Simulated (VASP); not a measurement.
# CsO2 (I4/mmm) in VASP: single point with PBEsol

Aim: the single point of CsO2 with PBEsol.

Everything below comes from runs of VASP 6.6.1. Logs are shortened: lines on timing, memory, paths and dates and some standing lists are left out, and cuts for length are marked.

**1. The cell of the first run**

Symmetry: I4/mmm, No. 139, tetragonal system. Conventional cell: a = 4.327 Å, b = 4.327 Å, c = 7.119 Å, α = 90.00°, β = 90.00°, γ = 90.00°. Within 3.8 Å of Cs (site symmetry 4/mmm) lie 10 O at 2.90 to 3.13 Å. Within 1.8 Å of O (site symmetry 4mm) lie 1 O at 1.33 Å.

**2. Single point, PBEsol**

INCAR

```
PREC     = Accurate       # precision mode
ENCUT    = 1340           # plane-wave cutoff, eV
EDIFF    = 1E-6           # SCF threshold, eV
ISMEAR   = 0              # smearing method
SIGMA    = 0.05           # smearing width, eV
LREAL    = False          # projectors in reciprocal space
LASPH    = True           # aspherical terms in the spheres
NELM     = 120            # most SCF steps
ALGO     = Normal         # electronic algorithm
ISIF     = 2              # what is computed and relaxed
LWAVE    = False          # write WAVECAR
LCHARG   = True           # write CHGCAR
GGA      = PS             # functional
LELF     = True           # ELF
LVHAR    = True         
NBANDS   = 18             # bands
GGA_COMPAT= False
```

KPOINTS

```
Automatic mesh
0
Gamma
  10 10 10
```

POSCAR

```
CsO2
1.0
   -2.1634485400      2.1634485400      3.5596160274
    2.1634485400     -2.1634485400      3.5596160274
    2.1634485400      2.1634485400     -3.5596160274
Cs O
1 2
Direct
    0.0000000000      0.0000000000      0.0000000000
    0.4068561010      0.4068561010      0.0000000000
    0.5931438990      0.5931438990      0.0000000000
```

Potentials or basis: VASP PAW PBE potentials, release 64 (Cs_sv, O_h).

Command:

```bash
cat potpaw_PBE.64/Cs_sv/POTCAR potpaw_PBE.64/O_h/POTCAR > POTCAR
mpirun -np 1 vasp_std > vasp.out
```

OUTCAR:

```text
PREC = Accurate
   ENCUT = 1340
   EDIFF = 1E-6
   ISMEAR = 0
   LREAL = False
   LASPH = True
   NELM = 120
   ISIF = 2
   GGA = PS

 ion  position               nearest neighbor table
   1  0.000  0.000  0.000-
   2  0.407  0.407  0.000-   3 1.33
   3  0.593  0.593  0.000-   2 1.33

  LATTYP: Found a body centered tetragonal cell.
 ALAT       =     4.3268970800
 C/A-ratio  =     1.6453435160

  Lattice vectors:

 A1 = (  -2.1634485400,   2.1634485400,   3.5596160274)
 A2 = (   2.1634485400,  -2.1634485400,   3.5596160274)
 A3 = (   2.1634485400,   2.1634485400,  -3.5596160274)

Analysis of symmetry for initial positions (statically):
=====================================================================
 Subroutine PRICEL returns:
 Original cell was already a primitive cell.

 Routine SETGRP: Setting up the symmetry group for a
 body centered tetragonal supercell.

 Subroutine GETGRP returns: Found 16 space group operations
 (whereof 16 operations were pure point group operations)
 out of a pool of 16 trial point group operations.

The static configuration has the point symmetry D_4h.

Analysis of symmetry for dynamics (positions and initial velocities):
=====================================================================
 Subroutine PRICEL returns:
 Original cell was already a primitive cell.

 Routine SETGRP: Setting up the symmetry group for a
 body centered tetragonal supercell.

 Subroutine GETGRP returns: Found 16 space group operations
 (whereof 16 operations were pure point group operations)
 out of a pool of 16 trial point group operations.

The dynamic configuration has the point symmetry D_4h.

 Subroutine INISYM returns: Found 16 space group operations
 (whereof 16 operations are pure point group operations),
 and found     1 'primitive' translations

----------------------------------------------------------------------------------------

                                     Primitive cell

  volume of cell :      66.6433

  direct lattice vectors                    reciprocal lattice vectors
    -2.163448540  2.163448540  3.559616027     0.000000000  0.231112500  0.140464588
     2.163448540 -2.163448540  3.559616027     0.231112500  0.000000000  0.140464588
     2.163448540  2.163448540 -3.559616027     0.231112500  0.231112500  0.000000000

  length of vectors
     4.693813528  4.693813528  4.693813528     0.270450158  0.270450158  0.326842431

  position of ions in fractional coordinates (direct lattice)
     0.000000000  0.000000000  0.000000000
     0.406856101  0.406856101  0.000000000
     0.593143899  0.593143899  0.000000000

  ion indices of the primitive-cell ions
   primitive index   ion index
                 1           1
                 2           2
                 3           3

----------------------------------------------------------------------------------------

 KPOINTS: Automatic mesh

Automatic generation of k-mesh.
 Grid dimensions read from file:
 generate k-points for:   10   10   10

 Generating k-lattice:

  Cartesian coordinates                     Fractional coordinates (reciprocal lattice)
     0.000000000  0.023111250  0.014046459     0.100000000 -0.000000000  0.000000000
     0.023111250  0.000000000  0.014046459    -0.000000000  0.100000000  0.000000000
     0.023111250  0.023111250  0.000000000     0.000000000  0.000000000  0.100000000

  Length of vectors
     0.027045016  0.027045016  0.032684243

  Shift w.r.t. Gamma in fractional coordinates (k-lattice)
     0.000000000  0.000000000  0.000000000

 Subroutine IBZKPT returns following result:
 ===========================================

 Found    102 irreducible k-points:

 Following reciprocal coordinates:
            Coordinates               Weight
  0.000000  0.000000  0.000000      1.000000
  0.100000  0.000000  0.000000      8.000000
  0.200000  0.000000  0.000000      8.000000
  0.300000 -0.000000  0.000000      8.000000
  0.400000 -0.000000  0.000000      8.000000
  0.500000 -0.000000  0.000000      4.000000
[... 16 lines left out ...]
  0.300000  0.300000  0.000000      8.000000
  0.400000  0.300000  0.000000     16.000000
 [... further k-points ...]
   k-points           NKPTS =    102   k-points in BZ     NKDIM =    102   number of bands    NBANDS=     18
   number of dos      NEDOS =    301   number of ions     NIONS =      3
   total plane-waves  NPLWV = 175616
   dimension x,y,z NGX =    56 NGY =   56 NGZ =   56
   dimension x,y,z NGXF=   112 NGYF=  112 NGZF=  112
   ions per type =               1   2
   NGX,Y,Z   is equivalent  to a cutoff of  19.83, 19.83, 19.83 a.u.
   NGXF,Y,Z  is equivalent  to a cutoff of  39.67, 39.67, 39.67 a.u.
 SYSTEM =  unknown system
   PREC   = accura    normal or accurate (medium, high low for compatibility)
   ISTART =      0    job   : 0-new  1-cont  2-samecut
   ICHARG =      2    charge: 1-file 2-atom 10-const
   ISPIN  =      1    spin polarized calculation?
   LNONCOLLINEAR =      F non collinear calculations
   LSORBIT =      F    spin-orbit coupling
   LASPH  =      T    aspherical Exc in radial PAW
   ENCUT  = 1340.0 eV  98.49 Ry    9.92 a.u.  14.01 14.01 14.01*2*pi/ulx,y,z
   NELM   =    120;   NELMIN=  2; NELMDL= -5     # of ELM steps
   EDIFF  = 0.1E-05   stopping-criterion for ELM
   LREAL  =      F    real-space projection
   EDIFFG = 0.1E-04   stopping-criterion for IOM
   NSW    =      0    number of steps for IOM
   IBRION =     -1    ionic relax: 0-MD 1-quasi-New 2-CG
   NFREE  =      0    steps in history (QN), initial steepest desc. (CG)
   ISIF   =      2    stress and relaxation
   ISYM   =      2    0-nonsym 1-usesym 2-fastsym
   POTIM  = 0.5000    time-step for ionic-motion
   TEBEG  =    0.0;   TEEND  =   0.0 temperature during run
   PSTRESS=    0.0 pullay stress
   NELECT =      21.0000    total number of electrons
   NUPDOWN=      -1.0000    fix difference up-down
   EMIN   =  10.00;   EMAX   =-10.00  energy-range for DOS
   EFERMI =   0.00;   METHOD = LEGACY
   ISMEAR =     0;   SIGMA  =   0.05  broadening in eV -4-tet -1-fermi 0-gaus
   EFERMI_NEDOS =   21; number of points for ismear=-14 and -15
   IALGO  =     38    algorithm
   IMIX   =      4    mixing-type and parameters
     AMIX     =   0.40;   BMIX     =  1.00
     AMIX_MAG =   1.60;   BMIX_MAG =  1.00
  volume/ion in A,a.u.               =      22.21       149.91
  Fermi-wavevector in a.u.,A,eV,Ry     =   1.114027  2.105206 16.885603  1.241057
  Thomas-Fermi vector in A             =   2.250618
   LORBIT       =      0    0 simple, 1 ext, 2 COOP (PROOUT), +10 PAW based schemes
   GGA     = PS    functional components
   LHFCALC =     F    Hartree Fock is set to
   AEXX    =    0.0000 exact exchange contribution
   IVDW    =     0    specifies the selected vdW correction
   LEPSILON=     F    determine dielectric tensor
   LRPA    =     F    only Hartree local field effects (RPA)
 non-spin polarized calculation
 Gauss-broadening in eV      SIGMA  =   0.05
  energy-cutoff  :     1340.00
  volume of cell :       66.64
 maximum number of plane-waves:      7454
   NGX = 29   NGY = 29   NGZ = 29

 number of electron      21.0000000 magnetization

 Free energy of the ion-electron system (eV)
  ---------------------------------------------------
  ext. energy  EPLUGINS =         0.00000000
  ---------------------------------------------------
  free energy    TOTEN  =       -13.92792490 eV

  energy without entropy =      -13.91536140  energy(sigma->0) =      -13.92164315

 E-fermi :   1.0512     XC(G=0):  -8.7034

 val. band max:        1.0507843465   @ k =  -0.3000  -0.3000   0.2000
 cond. band min:       1.0541553293   @ k =  -0.2000   0.4000   0.1000
 fundamental gap:      0.0033709827
 Fermi energy:         1.0511594501

 k-point     1 :       0.0000    0.0000    0.0000
  band No.  band energies     occupation
      1     -22.4357      2.00000
      2     -19.3330      2.00000
      3     -12.8440      2.00000
      4      -6.2626      2.00000
      5      -6.2626      2.00000
      6      -5.9644      2.00000
[... 10 lines left out ...]
     17       8.7134      0.00000
     18       8.8946      0.00000

 k-point     2 :       0.1000    0.0000    0.0000
  band No.  band energies     occupation
      1     -22.4285      2.00000
      2     -19.3379      2.00000
      3     -12.8471      2.00000
      4      -6.3240      2.00000
      5      -6.2407      2.00000
      6      -6.1755      2.00000
[... 10 lines left out ...]
     17       8.9993      0.00000
     18       9.2834      0.00000

 k-point     3 :       0.2000    0.0000    0.0000
  band No.  band energies     occupation
      1     -22.4097      2.00000
      2     -19.3510      2.00000
      3     -12.8555      2.00000
      4      -6.6166      2.00000
      5      -6.2533      2.00000
      6      -6.1785      2.00000
[... 10 lines left out ...]
     17       9.3136      0.00000
     18       9.9543      0.00000

 k-point     4 :       0.3000   -0.0000    0.0000
  band No.  band energies     occupation
      1     -22.3861      2.00000
      2     -19.3673      2.00000
      3     -12.8658      2.00000
      4      -6.8945      2.00000
      5      -6.2847      2.00000
      6      -6.0894      2.00000
[... 375 lines left out ...]
      4      -6.4918      2.00000
      5      -6.2381      2.00000
      6      -5.9920      2.00000
[... 10 lines left out ...]
     17       8.9227      0.00000
     18       9.3866      0.00000

 k-point    23 :       0.3000    0.3000    0.0000
  band No.  band energies     occupation
      1     -22.3566      2.00000
      2     -19.3604      2.00000
      3     -12.8983      2.00000
      4      -6.9845      2.00000
      5      -6.9693      2.00000
      6      -6.3442      2.00000
[... 10 lines left out ...]
     17      10.2307      0.00000
     18      12.2506      0.00000

 k-point    24 :       0.4000    0.3000    0.0000
  band No.  band energies     occupation
      1     -22.3521      2.00000
      2     -19.3522      2.00000
      3     -12.9152      2.00000
      4      -7.0892      2.00000
      5      -6.8184      2.00000
      6      -6.4928      2.00000
[... 10 lines left out ...]
     17      10.6104      0.00000
     18      11.8175      0.00000

 [... further k-points ...]

------------------------ aborting loop because EDIFF is reached ----------------------------------------

  FORCE on cell =-STRESS in cart. coord.  units (eV):
  Direction    XX          YY          ZZ          XY          YZ          ZX
  --------------------------------------------------------------------------------------
  -------------------------------------------------------------------------------------
  Total       -0.0297458     -0.0297458      0.0968638      0.0000000      0.0000000     -0.0000000
  in kB       -0.7151210     -0.7151210      2.3287111      0.0000000      0.0000000     -0.0000000
  external PRESSURE =       0.2994897 kB  Pullay stress =       0.0000000 kB

 VOLUME and BASIS-vectors are now :
 -----------------------------------------------------------------------------
  energy-cutoff  :     1340.00
  volume of cell :       66.64
      direct lattice vectors                 reciprocal lattice vectors
    -2.163448540  2.163448540  3.559616027     0.000000000  0.231112500  0.140464588
     2.163448540 -2.163448540  3.559616027     0.231112500  0.000000000  0.140464588
     2.163448540  2.163448540 -3.559616027     0.231112500  0.231112500  0.000000000

 POSITION                                       TOTAL-FORCE (eV/Angst)
 -----------------------------------------------------------------------------------
      0.00000      0.00000      0.00000        -0.000000     -0.000000      0.000000
      0.00000      0.00000      2.89650        -0.000000     -0.000000     -0.071975
      0.00000      0.00000      4.22273         0.000000      0.000000      0.071975
 -----------------------------------------------------------------------------------
    total drift:                               -0.000000      0.000000     -0.000000

  FREE ENERGIE OF THE ION-ELECTRON SYSTEM (eV)
  ---------------------------------------------------
  free  energy   TOTEN  =       -13.9279249040 eV

  energy  without entropy=      -13.9153613989  energy(sigma->0) =      -13.92164315
```

It took 9.6 min on 1 thread of Intel Xeon Platinum 8259CL at 2.50GHz (Skylake/Cascade Lake), shared host; peak memory 0.72 GiB.

Results:

- Free energy: -13.9279 eV
- Pressure: 0.0 GPa
- Largest force: 0.072 eV/Å
- Band gap on the k mesh: zero (an odd number of electrons rules out a gap without spin polarisation)

Forces on the atoms (eV/Å):
```
Cs   0.000  0.000  0.000
O    0.000  0.000 -0.072
O    0.000  0.000  0.072
```

Caveat: the PAW data sets were made with another functional, which shifts forces and pressure a little; spin-orbit coupling is left out, which moves the levels of the heavy elements; an odd number of electrons without spin polarisation forces a metal; a magnetic or distorted state may lie lower.
